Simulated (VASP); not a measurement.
# Si (I4/mmm) in VASP: settings compared

One crystal, Si, is run at these levels: PBE, LDA; tasks: equation of state.

All numbers are computed with VASP 6.6.1; they aren't measurements. Logs are shortened: lines on timing, memory, paths and dates and some standing lists are left out, and cuts for length are marked.

**1. The structure**

Symmetry: I4/mmm, No. 139, tetragonal system. The conventional cell has a = 6.607 Å, b = 6.607 Å, c = 3.816 Å, α = 90.00°, β = 90.00°, γ = 90.00°. Around Si (site symmetry m2m) lie 4 Si at 2.33 to 2.36 Å.

This isn't the form of Si at room conditions, which is diamond.

**2. Equation of state, PBE, 20.62 Å³/atom**

Input file INCAR:

```
SYSTEM = Si
PREC = Accurate
ENCUT = 900
EDIFF = 1E-8
ISMEAR = 0
SIGMA = 0.05
LREAL = .False.
LASPH = .True.
NELM = 100
ALGO = Normal
ISIF = 2
LWAVE = .False.
LCHARG = .False.
GGA = PE
ADDGRID = .False.
```

Input file KPOINTS:

```
regular mesh
0
Gamma
  10 10 10
  0 0 0
```

Input file POSCAR:

```
Si
1.0
   -3.2918516469      3.2918516469      1.9029662953
    3.2918516469     -3.2918516469      1.9029662953
    3.2918516469      3.2918516469     -1.9029662953
Si
4
Direct
    0.8211989400      0.1788010600      0.0000000000
    0.1788010600      0.8211989400      0.0000000000
    0.8211989400      0.8211989400      0.6423978800
    0.1788010600      0.1788010600      0.3576021200
```

Potentials or basis: VASP PAW PBE potentials, release 64 (Si).

Started as:

```
$ cat potpaw_PBE.64/Si/POTCAR > POTCAR
$ mpirun -np 1 vasp_std > vasp.out
```

OUTCAR:

```text
SYSTEM = Si
   PREC = Accurate
   ENCUT = 900
   EDIFF = 1E-8
   ISMEAR = 0
   LREAL = .False.
   LASPH = .True.
   NELM = 100
   ISIF = 2
   GGA = PE

 ion  position               nearest neighbor table
   1  0.821  0.179  0.000-   2 2.32   2 2.32   4 2.35   3 2.35
   2  0.179  0.821  0.000-   1 2.32   1 2.32   4 2.35   3 2.35
   3  0.821  0.821  0.642-   4 2.32   4 2.32   1 2.35   2 2.35
   4  0.179  0.179  0.358-   3 2.32   3 2.32   2 2.35   1 2.35

  LATTYP: Found a body centered tetragonal cell.
 ALAT       =     6.5837032938
 C/A-ratio  =     0.5780838566

  Lattice vectors:

 A1 = (  -3.2918516469,   3.2918516469,   1.9029662953)
 A2 = (   3.2918516469,  -3.2918516469,   1.9029662953)
 A3 = (   3.2918516469,   3.2918516469,  -1.9029662953)

Analysis of symmetry for initial positions (statically):
=====================================================================
 Subroutine PRICEL returns:
 Original cell was already a primitive cell.

 Routine SETGRP: Setting up the symmetry group for a
 body centered tetragonal supercell.

 Subroutine GETGRP returns: Found 16 space group operations
 (whereof 16 operations were pure point group operations)
 out of a pool of 16 trial point group operations.

The static configuration has the point symmetry D_4h.

Analysis of symmetry for dynamics (positions and initial velocities):
=====================================================================
 Subroutine PRICEL returns:
 Original cell was already a primitive cell.

 Routine SETGRP: Setting up the symmetry group for a
 body centered tetragonal supercell.

 Subroutine GETGRP returns: Found 16 space group operations
 (whereof 16 operations were pure point group operations)
 out of a pool of 16 trial point group operations.

The dynamic configuration has the point symmetry D_4h.

 Subroutine INISYM returns: Found 16 space group operations
 (whereof 16 operations are pure point group operations),
 and found     1 'primitive' translations

----------------------------------------------------------------------------------------

                                     Primitive cell

  volume of cell :      82.4844

  direct lattice vectors                    reciprocal lattice vectors
    -3.291851647  3.291851647  1.902966295     0.000000000  0.151890198  0.262747691
     3.291851647 -3.291851647  1.902966295     0.151890198  0.000000000  0.262747691
     3.291851647  3.291851647 -1.902966295     0.151890198  0.151890198  0.000000000

  length of vectors
     5.029299678  5.029299678  5.029299678     0.303491320  0.303491320  0.214805179

  position of ions in fractional coordinates (direct lattice)
     0.821198940  0.178801060  0.000000000
     0.178801060  0.821198940  0.000000000
     0.821198940  0.821198940  0.642397880
     0.178801060  0.178801060  0.357602120

  ion indices of the primitive-cell ions
   primitive index   ion index
                 1           1
                 2           2
                 3           3
                 4           4

----------------------------------------------------------------------------------------

 KPOINTS: regular mesh

Automatic generation of k-mesh.
 Grid dimensions read from file:
 generate k-points for:   10   10   10

 Generating k-lattice:

  Cartesian coordinates                     Fractional coordinates (reciprocal lattice)
     0.000000000  0.015189020  0.026274769     0.100000000  0.000000000  0.000000000
     0.015189020  0.000000000  0.026274769     0.000000000  0.100000000  0.000000000
     0.015189020  0.015189020  0.000000000     0.000000000  0.000000000  0.100000000

  Length of vectors
     0.030349132  0.030349132  0.021480518

  Shift w.r.t. Gamma in fractional coordinates (k-lattice)
     0.000000000  0.000000000  0.000000000

 Subroutine IBZKPT returns following result:
 ===========================================

 Found    102 irreducible k-points:

 Following reciprocal coordinates:
            Coordinates               Weight
  0.000000  0.000000  0.000000      1.000000
  0.100000  0.000000 -0.000000      8.000000
  0.200000  0.000000 -0.000000      8.000000
  0.300000  0.000000 -0.000000      8.000000
  0.400000  0.000000  0.000000      8.000000
  0.500000  0.000000  0.000000      4.000000
[... 16 lines left out ...]
  0.300000  0.300000 -0.000000      8.000000
  0.400000  0.300000 -0.000000     16.000000
 [... further k-points ...]
   k-points           NKPTS =    102   k-points in BZ     NKDIM =    102   number of bands    NBANDS=     12
   number of dos      NEDOS =    301   number of ions     NIONS =      4
   total plane-waves  NPLWV = 125000
   dimension x,y,z NGX =    50 NGY =   50 NGZ =   50
   dimension x,y,z NGXF=   100 NGYF=  100 NGZF=  100
   ions per type =               4
   NGX,Y,Z   is equivalent  to a cutoff of  16.53, 16.53, 16.53 a.u.
   NGXF,Y,Z  is equivalent  to a cutoff of  33.06, 33.06, 33.06 a.u.
 SYSTEM =  Si
   PREC   = accura    normal or accurate (medium, high low for compatibility)
   ISTART =      0    job   : 0-new  1-cont  2-samecut
   ICHARG =      2    charge: 1-file 2-atom 10-const
   ISPIN  =      1    spin polarized calculation?
   LNONCOLLINEAR =      F non collinear calculations
   LSORBIT =      F    spin-orbit coupling
   LASPH  =      T    aspherical Exc in radial PAW
   ENCUT  =  900.0 eV  66.15 Ry    8.13 a.u.  12.30 12.30 12.30*2*pi/ulx,y,z
   NELM   =    100;   NELMIN=  2; NELMDL= -5     # of ELM steps
   EDIFF  = 0.1E-07   stopping-criterion for ELM
   LREAL  =      F    real-space projection
   EDIFFG = 0.1E-06   stopping-criterion for IOM
   NSW    =      0    number of steps for IOM
   IBRION =     -1    ionic relax: 0-MD 1-quasi-New 2-CG
   NFREE  =      0    steps in history (QN), initial steepest desc. (CG)
   ISIF   =      2    stress and relaxation
   ISYM   =      2    0-nonsym 1-usesym 2-fastsym
   POTIM  = 0.5000    time-step for ionic-motion
   TEBEG  =    0.0;   TEEND  =   0.0 temperature during run
   PSTRESS=    0.0 pullay stress
   NELECT =      16.0000    total number of electrons
   NUPDOWN=      -1.0000    fix difference up-down
   EMIN   =  10.00;   EMAX   =-10.00  energy-range for DOS
   EFERMI =   0.00;   METHOD = LEGACY
   ISMEAR =     0;   SIGMA  =   0.05  broadening in eV -4-tet -1-fermi 0-gaus
   EFERMI_NEDOS =   21; number of points for ismear=-14 and -15
   IALGO  =     38    algorithm
   IMIX   =      4    mixing-type and parameters
     AMIX     =   0.40;   BMIX     =  1.00
     AMIX_MAG =   1.60;   BMIX_MAG =  1.00
  volume/ion in A,a.u.               =      20.62       139.16
  Fermi-wavevector in a.u.,A,eV,Ry     =   0.947671  1.790839 12.219127  0.898080
  Thomas-Fermi vector in A             =   2.075787
   LORBIT       =      0    0 simple, 1 ext, 2 COOP (PROOUT), +10 PAW based schemes
   GGA     = PE    functional components
   LHFCALC =     F    Hartree Fock is set to
   AEXX    =    0.0000 exact exchange contribution
   IVDW    =     0    specifies the selected vdW correction
   LEPSILON=     F    determine dielectric tensor
   LRPA    =     F    only Hartree local field effects (RPA)
 non-spin polarized calculation
 Gauss-broadening in eV      SIGMA  =   0.05
  energy-cutoff  :      900.00
  volume of cell :       82.48
 maximum number of plane-waves:      5090
 NGX is ok and might be reduce to    50
   NGX = 25   NGY = 25   NGZ = 25

 number of electron      16.0000000 magnetization

 Free energy of the ion-electron system (eV)
  ---------------------------------------------------
  ext. energy  EPLUGINS =         0.00000000
  ---------------------------------------------------
  free energy    TOTEN  =       -21.24760338 eV

  energy without entropy =      -21.24760316  energy(sigma->0) =      -21.24760327

 E-fermi :   5.8862     XC(G=0):  -9.2006

 val. band max:        5.7608139325   @ k =   0.5000   0.5000   0.5000
 cond. band min:       6.0238899293   @ k =  -0.1000  -0.2000   0.1000
 fundamental gap:      0.2630759968
 Fermi energy:         5.8861631760

 k-point     1 :       0.0000    0.0000    0.0000
  band No.  band energies     occupation
      1      -6.5068      2.00000
      2      -2.1498      2.00000
      3       0.1063      2.00000
      4       0.1063      2.00000
      5       1.8756      2.00000
      6       4.2258      2.00000
      7       4.2258      2.00000
      8       5.1673      2.00000
      9       7.1423      0.00000
     10       7.4210      0.00000
     11       7.4210      0.00000
     12       8.0595      0.00000

 k-point     2 :       0.1000    0.0000   -0.0000
  band No.  band energies     occupation
      1      -6.3934      2.00000
      2      -2.1778      2.00000
      3      -0.0392      2.00000
      4       0.2780      2.00000
      5       1.9776      2.00000
      6       3.5926      2.00000
      7       3.6953      2.00000
      8       4.9177      2.00000
      9       6.8386      0.00000
     10       7.5639      0.00000
     11       7.6401      0.00000
     12       8.6711      0.00000

 k-point     3 :       0.2000    0.0000   -0.0000
  band No.  band energies     occupation
      1      -6.0587      2.00000
      2      -2.1968      2.00000
      3      -0.4558      2.00000
      4       0.5655      2.00000
      5       2.1324      2.00000
      6       2.5100      2.00000
      7       2.9680      2.00000
      8       4.4212      2.00000
      9       6.5584      0.00000
     10       7.5002      0.00000
     11       8.0209      0.00000
     12       9.8833      0.00000
[... 286 lines left out ...]
 k-point    23 :       0.3000    0.3000   -0.0000
  band No.  band energies     occupation
      1      -4.3842      2.00000
      2      -2.9752      2.00000
      3      -2.1421      2.00000
      4       0.0013      2.00000
      5       1.1761      2.00000
      6       2.8281      2.00000
      7       3.7235      2.00000
      8       3.9624      2.00000
      9       7.1383      0.00000
     10       7.7536      0.00000
     11       8.3287      0.00000
     12       8.7827      0.00000

 k-point    24 :       0.4000    0.3000   -0.0000
  band No.  band energies     occupation
      1      -4.7836      2.00000
      2      -3.5686      2.00000
      3      -1.4495      2.00000
      4       0.6499      2.00000
      5       1.4317      2.00000
      6       2.6845      2.00000
      7       3.6723      2.00000
      8       4.3459      2.00000
      9       7.1714      0.00000
     10       7.5593      0.00000
     11       8.7948      0.00000
     12       9.5822      0.00000

 [... further k-points ...]

------------------------ aborting loop because EDIFF is reached ----------------------------------------

  FORCE on cell =-STRESS in cart. coord.  units (eV):
  Direction    XX          YY          ZZ          XY          YZ          ZX
  --------------------------------------------------------------------------------------
  -------------------------------------------------------------------------------------
  Total        2.1215465      2.1215465      2.1691485      0.0000000      0.0000000     -0.0000000
  in kB       41.2089493     41.2089493     42.1335702      0.0000000      0.0000000     -0.0000000
  external PRESSURE =      41.5171563 kB  Pullay stress =       0.0000000 kB

 VOLUME and BASIS-vectors are now :
 -----------------------------------------------------------------------------
  energy-cutoff  :      900.00
  volume of cell :       82.48
      direct lattice vectors                 reciprocal lattice vectors
    -3.291851647  3.291851647  1.902966295     0.000000000  0.151890198  0.262747691
     3.291851647 -3.291851647  1.902966295     0.151890198  0.000000000  0.262747691
     3.291851647  3.291851647 -1.902966295     0.151890198  0.151890198  0.000000000

 POSITION                                       TOTAL-FORCE (eV/Angst)
 -----------------------------------------------------------------------------------
     -2.11468      2.11468      1.90297         0.026292     -0.026292     -0.000000
      2.11468     -2.11468      1.90297        -0.026292      0.026292     -0.000000
      2.11468      2.11468      1.90297        -0.026292     -0.026292     -0.000000
      1.17717      1.17717     -0.00000         0.026292      0.026292      0.000000
 -----------------------------------------------------------------------------------
    total drift:                               -0.000000      0.000000     -0.000000

  FREE ENERGIE OF THE ION-ELECTRON SYSTEM (eV)
  ---------------------------------------------------
  free  energy   TOTEN  =       -21.2476033760 eV

  energy  without entropy=      -21.2476031564  energy(sigma->0) =      -21.24760327
```

Wall time 3.5 min (1 thread of AMD EPYC 9R14 (Zen 4), shared host); peak memory 0.39 GiB.

What came out:

```
Free energy            : -21.2476 eV
Pressure               : 4.2 GPa
Largest force          : 0.037 eV/Å
Band gap on the k mesh : 0.26 eV, indirect (least direct gap 0.35 eV)
```

**3. Equation of state, PBE, 21.90 Å³/atom**

INCAR is that of step 2.

KPOINTS is that of step 2.

Input file POSCAR:

```
Si
1.0
   -3.3583716224      3.3583716224      1.9414204193
    3.3583716224     -3.3583716224      1.9414204193
    3.3583716224      3.3583716224     -1.9414204193
Si
4
Direct
    0.8211989400      0.1788010600      0.0000000000
    0.1788010600      0.8211989400      0.0000000000
    0.8211989400      0.8211989400      0.6423978800
    0.1788010600      0.1788010600      0.3576021200
```

Potentials or basis: VASP PAW PBE potentials, release 64 (Si).

Started as:

```
$ cat potpaw_PBE.64/Si/POTCAR > POTCAR
$ mpirun -np 1 vasp_std > vasp.out
```

Run time: 3.2 min. Hardware: 1 thread of AMD EPYC 9R14 (Zen 4), shared host; peak memory 0.4 GiB.

Results (log left out):

```
Free energy            : -21.2913 eV
Pressure               : -1.1 GPa
Largest force          : 0.049 eV/Å
Band gap on the k mesh : 0.42 eV, direct
```

**4. Equation of state, PBE, 20.62 Å³/atom**

Edit INCAR of step 3 so:

```diff
@@ -2,4 +2,4 @@
 PREC = Accurate
-ENCUT = 900
-EDIFF = 1E-8
+ENCUT = 250
+EDIFF = 1E-6
 ISMEAR = 0
```

Input file KPOINTS:

```
regular mesh
0
Gamma
  2 2 2
  0 0 0
```

Input file POSCAR:

```
Si
1.0
   -3.2918516469      3.2918516469      1.9029662953
    3.2918516469     -3.2918516469      1.9029662953
    3.2918516469      3.2918516469     -1.9029662953
Si
4
Direct
    0.8211989400      0.1788010600      0.0000000000
    0.1788010600      0.8211989400      0.0000000000
    0.8211989400      0.8211989400      0.6423978800
    0.1788010600      0.1788010600      0.3576021200
```

Started as:

```
$ cat potpaw_PBE.64/Si/POTCAR > POTCAR
$ mpirun -np 1 vasp_std > vasp.out
```

Run time: 3.8 s. Hardware: 1 thread of AMD EPYC 9R14 (Zen 4), shared host; peak memory 0.11 GiB.

These settings aren't checked as converged: the numbers below hold their error.

Results:

```
Free energy            : -20.0794 eV
Largest force          : 0.156 eV/Å
Band gap on the k mesh : 0.34 eV, direct
```

Caveat: the k mesh is coarse (spacing up to 0.95 Å⁻¹), so the values aren't converged; the cutoff is under 1.25 times the usual one of these potentials, so pressure, stress and relaxed cells hold a basis-set (Pulay) error.

**5. Equation of state, PBE, 21.90 Å³/atom**

INCAR is that of step 4.

KPOINTS is that of step 4.

Input file POSCAR:

```
Si
1.0
   -3.3583716224      3.3583716224      1.9414204193
    3.3583716224     -3.3583716224      1.9414204193
    3.3583716224      3.3583716224     -1.9414204193
Si
4
Direct
    0.8211989400      0.1788010600      0.0000000000
    0.1788010600      0.8211989400      0.0000000000
    0.8211989400      0.8211989400      0.6423978800
    0.1788010600      0.1788010600      0.3576021200
```

Started as:

```
$ cat potpaw_PBE.64/Si/POTCAR > POTCAR
$ mpirun -np 1 vasp_std > vasp.out
```

Wall time 3.9 s (1 thread of AMD EPYC 9R14 (Zen 4), shared host); peak memory 0.1 GiB.

The run converged, but some of its settings lie outside the range that counts as converged, so its numbers aren't taken as properties of the crystal.

Results:

- Free energy: -20.1617 eV
- Largest force: 0.046 eV/Å
- Band gap on the k mesh: 0.40 eV, direct

Caveat: the k mesh is coarse (spacing up to 0.93 Å⁻¹), so the values aren't converged; the cutoff is under 1.25 times the usual one of these potentials, so pressure, stress and relaxed cells hold a basis-set (Pulay) error.

**6. Equation of state, PBE, 20.62 Å³/atom**

Edit INCAR of step 5 so:

```diff
@@ -2,3 +2,3 @@
 PREC = Accurate
-ENCUT = 250
+ENCUT = 350
 EDIFF = 1E-6
```

KPOINTS is that of step 5.

Input file POSCAR:

```
Si
1.0
   -3.2918516469      3.2918516469      1.9029662953
    3.2918516469     -3.2918516469      1.9029662953
    3.2918516469      3.2918516469     -1.9029662953
Si
4
Direct
    0.8211989400      0.1788010600      0.0000000000
    0.1788010600      0.8211989400      0.0000000000
    0.8211989400      0.8211989400      0.6423978800
    0.1788010600      0.1788010600      0.3576021200
```

Potentials or basis: VASP PAW PBE potentials, release 64 (Si).

Started as:

```
$ cat potpaw_PBE.64/Si/POTCAR > POTCAR
$ mpirun -np 1 vasp_std > vasp.out
```

Wall time 4.4 s (1 thread of AMD EPYC 9R14 (Zen 4), shared host); peak memory 0.12 GiB.

The run converged, but some of its settings lie outside the range that counts as converged, so its numbers aren't taken as properties of the crystal.

What came out:

```yaml
Free_energy: -20.1182 eV
Pressure: 5.3 GPa
Largest_force: 0.156 eV/Å
Band_gap_on_the_k_mesh: 0.33 eV, direct
```

Caveat: the k mesh is coarse (spacing up to 0.95 Å⁻¹), so the values aren't converged.

**7. Equation of state, PBE, 21.90 Å³/atom**

INCAR is that of step 6.

KPOINTS is that of step 6.

Input file POSCAR:

```
Si
1.0
   -3.3583716224      3.3583716224      1.9414204193
    3.3583716224     -3.3583716224      1.9414204193
    3.3583716224      3.3583716224     -1.9414204193
Si
4
Direct
    0.8211989400      0.1788010600      0.0000000000
    0.1788010600      0.8211989400      0.0000000000
    0.8211989400      0.8211989400      0.6423978800
    0.1788010600      0.1788010600      0.3576021200
```

Started as:

```
$ cat potpaw_PBE.64/Si/POTCAR > POTCAR
$ mpirun -np 1 vasp_std > vasp.out
```

Run time: 4.5 s. Hardware: 1 thread of AMD EPYC 9R14 (Zen 4), shared host; peak memory 0.12 GiB.

The run converged, but some of its settings lie outside the range that counts as converged, so its numbers aren't taken as properties of the crystal.

Results:

```
Free energy            : -20.1955 eV
Pressure               : -0.3 GPa
Largest force          : 0.046 eV/Å
Band gap on the k mesh : 0.40 eV, direct
```

Caveat: the k mesh is coarse (spacing up to 0.93 Å⁻¹), so the values aren't converged.

**8. Equation of state, PBE, 20.62 Å³/atom**

Edit INCAR of step 7 so:

```diff
@@ -2,3 +2,3 @@
 PREC = Accurate
-ENCUT = 350
+ENCUT = 400
 EDIFF = 1E-6
```

KPOINTS is that of step 7.

Input file POSCAR:

```
Si
1.0
   -3.2918516469      3.2918516469      1.9029662953
    3.2918516469     -3.2918516469      1.9029662953
    3.2918516469      3.2918516469     -1.9029662953
Si
4
Direct
    0.8211989400      0.1788010600      0.0000000000
    0.1788010600      0.8211989400      0.0000000000
    0.8211989400      0.8211989400      0.6423978800
    0.1788010600      0.1788010600      0.3576021200
```

Started as:

```
$ cat potpaw_PBE.64/Si/POTCAR > POTCAR
$ mpirun -np 1 vasp_std > vasp.out
```

Wall time 5.7 s (1 thread of AMD EPYC 9R14 (Zen 4), shared host); peak memory 0.15 GiB.

The run converged, but some of its settings lie outside the range that counts as converged, so its numbers aren't taken as properties of the crystal.

Results:

- Free energy: -20.1218 eV
- Pressure: 5.4 GPa
- Largest force: 0.156 eV/Å
- Band gap on the k mesh: 0.33 eV, direct

Caveat: the k mesh is coarse (spacing up to 0.95 Å⁻¹), so the values aren't converged.

(Continued in part 2 of 7.)
